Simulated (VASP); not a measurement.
# GdAl (Pm-3m) in VASP: single point with LDA

Aim: the single point of GdAl with LDA.

Everything below comes from runs of VASP 6.6.1. Logs are shortened: lines on timing, memory, paths and dates and some standing lists are left out, and cuts for length are marked.

### Step 1. The cell of the first run

It takes space group Pm-3m (No. 221, cubic). The conventional cell has a = 3.628 Å, b = 3.628 Å, c = 3.628 Å, α = 90.00°, β = 90.00°, γ = 90.00°. Gd (site symmetry m-3m) has 8 Al at 3.14 Å and 6 Gd at 3.63 Å within 4.1 Å. Within 4.1 Å of Al (site symmetry m-3m) lie 8 Gd at 3.14 Å and 6 Al at 3.63 Å.

### Step 2. Single point, LDA, collinear spin, ferromagnetic start

File INCAR:

```
SYSTEM = GdAl
PREC = Accurate
ENCUT = 520
EDIFF = 1E-6
ISMEAR = -1
SIGMA = 0.05
LREAL = .FALSE.
LASPH = .TRUE.
NELM = 150
ALGO = Normal
ISIF = 2
LWAVE = .FALSE.
LCHARG = .FALSE.
ISPIN = 2
MAGMOM = 7 0
LORBIT = 11
LMAXMIX = 6
GGA = CA
NBANDS = 22
```

File KPOINTS:

```
regular mesh
0
G
  10 10 10
  0 0 0
```

File POSCAR:

```
GdAl
1.0
    3.6279641300      0.0000000000      0.0000000000
    0.0000000000      3.6279641300      0.0000000000
    0.0000000000      0.0000000000      3.6279641300
Gd Al
1 1
Direct
    0.0000000000      0.0000000000      0.0000000000
    0.5000000000      0.5000000000      0.5000000000
```

Potentials or basis: VASP PAW PBE potentials, release 64 (Gd, Al).

On the command line:

```bash
> cat potpaw_PBE.64/Gd/POTCAR potpaw_PBE.64/Al/POTCAR > POTCAR
> mpirun -np 1 vasp_std > vasp.out
```

OUTCAR:

```text
SYSTEM = GdAl
   PREC = Accurate
   ENCUT = 520
   EDIFF = 1E-6
   ISMEAR = -1
   LREAL = .FALSE.
   LASPH = .TRUE.
   NELM = 150
   ISIF = 2
   ISPIN = 2
   LORBIT = 11
   GGA = CA

 ion  position               nearest neighbor table
   1  0.000  0.000  0.000-   2 3.14   2 3.14   2 3.14   2 3.14   2 3.14   2 3.14   2 3.14   2 3.14

   2  0.500  0.500  0.500-   1 3.14   1 3.14   1 3.14   1 3.14   1 3.14   1 3.14   1 3.14   1 3.14

  LATTYP: Found a simple cubic cell.
 ALAT       =     3.6279641300

  Lattice vectors:

 A1 = (   3.6279641300,   0.0000000000,   0.0000000000)
 A2 = (   0.0000000000,   3.6279641300,   0.0000000000)
 A3 = (   0.0000000000,   0.0000000000,   3.6279641300)

Analysis of symmetry for initial positions (statically):
=====================================================================
 Subroutine PRICEL returns:
 Original cell was already a primitive cell.

 Routine SETGRP: Setting up the symmetry group for a
 simple cubic supercell.

 Subroutine GETGRP returns: Found 48 space group operations
 (whereof 48 operations were pure point group operations)
 out of a pool of 48 trial point group operations.

The static configuration has the point symmetry O_h .

Analysis of symmetry for dynamics (positions and initial velocities):
=====================================================================
 Subroutine PRICEL returns:
 Original cell was already a primitive cell.

 Routine SETGRP: Setting up the symmetry group for a
 simple cubic supercell.

 Subroutine GETGRP returns: Found 48 space group operations
 (whereof 48 operations were pure point group operations)
 out of a pool of 48 trial point group operations.

The dynamic configuration has the point symmetry O_h .

Analysis of structural, dynamic, and magnetic symmetry:
=====================================================================
 Subroutine PRICEL returns:
 Original cell was already a primitive cell.

 Routine SETGRP: Setting up the symmetry group for a
 simple cubic supercell.

 Subroutine GETGRP returns: Found 48 space group operations
 (whereof 48 operations were pure point group operations)
 out of a pool of 48 trial point group operations.

The overall configuration has the point symmetry O_h .

 Subroutine INISYM returns: Found 48 space group operations
 (whereof 48 operations are pure point group operations),
 and found     1 'primitive' translations

[... 109 lines left out ...]
   ISMEAR =    -1;   SIGMA  =   0.05  broadening in eV -4-tet -1-fermi 0-gaus
   EFERMI_NEDOS =   21; number of points for ismear=-14 and -15
   IALGO  =     38    algorithm
   IMIX   =      4    mixing-type and parameters
     AMIX     =   0.40;   BMIX     =  1.00
     AMIX_MAG =   1.60;   BMIX_MAG =  1.00
  volume/ion in A,a.u.               =      23.88       161.12
  Fermi-wavevector in a.u.,A,eV,Ry     =   1.244949  2.352613 21.087648  1.549898
  Thomas-Fermi vector in A             =   2.379193
   LORBIT       =     11    0 simple, 1 ext, 2 COOP (PROOUT), +10 PAW based schemes
   GGA     = CA    functional components
   LHFCALC =     F    Hartree Fock is set to
   AEXX    =    0.0000 exact exchange contribution
   IVDW    =     0    specifies the selected vdW correction
   LEPSILON=     F    determine dielectric tensor
   LRPA    =     F    only Hartree local field effects (RPA)
 spin polarized calculation
  energy-cutoff  :      520.00
  volume of cell :       47.75
 maximum number of plane-waves:      1328
 NGX is ok and might be reduce to    28
   NGX = 13   NGY = 13   NGZ = 13

 number of electron      21.0000012 magnetization       7.0048153

 Free energy of the ion-electron system (eV)
  ---------------------------------------------------
  ext. energy  EPLUGINS =         0.00000000
  ---------------------------------------------------
  free energy    TOTEN  =       -16.67133625 eV

  energy without entropy =      -16.66065677  energy(sigma->0) =      -16.66599651

 E-fermi :   4.4523     XC(G=0): -10.4785

 val. band max:        4.4296768202   @ k =   0.3000   0.3000   0.3000
 cond. band min:       4.4540593879   @ k =   0.5000   0.4000   0.0000
 fundamental gap:      0.0243825677
 Fermi energy:         4.4523434720

 spin component 1

 k-point     1 :       0.0000    0.0000    0.0000
  band No.  band energies     occupation
      1     -40.0768      1.00000
      2     -17.5283      1.00000
      3     -17.5283      1.00000
      4     -17.5283      1.00000
      5      -3.0886      1.00000
      6       0.2405      1.00000
[... 589 lines left out ...]
     21      11.7994      0.00000
     22      13.8320      0.00000

 [... further k-points ...]

 spin component 2

 k-point     1 :       0.0000    0.0000    0.0000
  band No.  band energies     occupation
      1     -37.2473      1.00000
      2     -15.4330      1.00000
      3     -15.4330      1.00000
      4     -15.4330      1.00000
      5      -2.9182      1.00000
      6       4.0732      0.99949
[... 589 lines left out ...]
     21      12.1207      0.00000
     22      14.2016      0.00000

 [... further k-points ...]
[... 5 lines left out ...]
  --------------------------------------------------------------------------------------
  -------------------------------------------------------------------------------------
  Total       -1.1331927     -1.1331927     -1.1331927      0.0000000      0.0000000     -0.0000000
  in kB      -38.0211628    -38.0211628    -38.0211628      0.0000000      0.0000000     -0.0000000
  external PRESSURE =     -38.0211628 kB  Pullay stress =       0.0000000 kB

 VOLUME and BASIS-vectors are now :
 -----------------------------------------------------------------------------
  energy-cutoff  :      520.00
  volume of cell :       47.75
      direct lattice vectors                 reciprocal lattice vectors
     3.627964130  0.000000000  0.000000000     0.275636683  0.000000000  0.000000000
     0.000000000  3.627964130  0.000000000     0.000000000  0.275636683  0.000000000
     0.000000000  0.000000000  3.627964130     0.000000000  0.000000000  0.275636683

 POSITION                                       TOTAL-FORCE (eV/Angst)
 -----------------------------------------------------------------------------------
      0.00000      0.00000      0.00000         0.000000      0.000000      0.000000
      1.81398      1.81398      1.81398         0.000000      0.000000      0.000000
 -----------------------------------------------------------------------------------
    total drift:                               -0.000000     -0.000000     -0.000000

  FREE ENERGIE OF THE ION-ELECTRON SYSTEM (eV)
  ---------------------------------------------------
  free  energy   TOTEN  =       -16.6713362467 eV

  energy  without entropy=      -16.6606567666  energy(sigma->0) =      -16.66599651

 total charge

# of ion       s       p       d       f       tot
--------------------------------------------------
    1        2.039   5.561   0.586   7.043  15.229
    2        0.452   0.337   0.000   0.000   0.789
--------------------------------------------------
tot          2.491   5.898   0.586   7.043  16.019

 magnetization (x)

# of ion       s       p       d       f       tot
--------------------------------------------------
    1        0.001  -0.053   0.098   6.728   6.774
    2       -0.012  -0.007   0.000   0.000  -0.019
--------------------------------------------------
tot         -0.012  -0.060   0.098   6.728   6.755
```

OSZICAR:

```text
N       E                     dE             d eps       ncg     rms          rms(c)
DAV:   1     0.108492168459E+03    0.10849E+03   -0.73967E+03  6990   0.458E+03
[... 15 lines left out ...]
DAV:  17    -0.166713303716E+02    0.13547E-03   -0.32282E-04  7558   0.606E-01    0.746E-01
DAV:  18    -0.166713578046E+02   -0.27433E-04   -0.12185E-04  9200   0.295E-01    0.303E-01
DAV:  19    -0.166713528066E+02    0.49979E-05   -0.22306E-05  8694   0.654E-02    0.132E-01
DAV:  20    -0.166713411904E+02    0.11616E-04   -0.74863E-06  7340   0.955E-02    0.300E-02
DAV:  21    -0.166713376722E+02    0.35182E-05   -0.40023E-06  6812   0.628E-02    0.200E-02
DAV:  22    -0.166713363086E+02    0.13637E-05   -0.24578E-06  5704   0.477E-02    0.740E-03
DAV:  23    -0.166713362467E+02    0.61855E-07   -0.63627E-07  4258   0.157E-02
   1 F= -.16671336E+02 E0= -.16665997E+02  d E =-.106795E-01  mag=     7.0048
```

Run time: 2 min. Hardware: 1 thread of AMD EPYC 7R13 (Zen 3), shared host; peak memory 0.2 GiB.

Results:

```yaml
Free_energy: -16.6713 eV
Pressure: -3.8 GPa
Band_gap_on_the_k_mesh: zero (filled and empty bands overlap)
Net_moment: 7.00 μB per cell
Site_moments: Gd +6.77; Al -0.02 μB
Valence_electrons_inside_the_program's_atomic_spheres: Gd 15.23; Al 0.79
```

Caveat: the PAW data sets were made with another functional, which shifts forces and pressure a little; spin-orbit coupling is left out, which moves the levels of the heavy elements; without U or exact exchange the f levels are misplaced, which can shift volumes. The state reached can hang on the start; a lower one may exist.
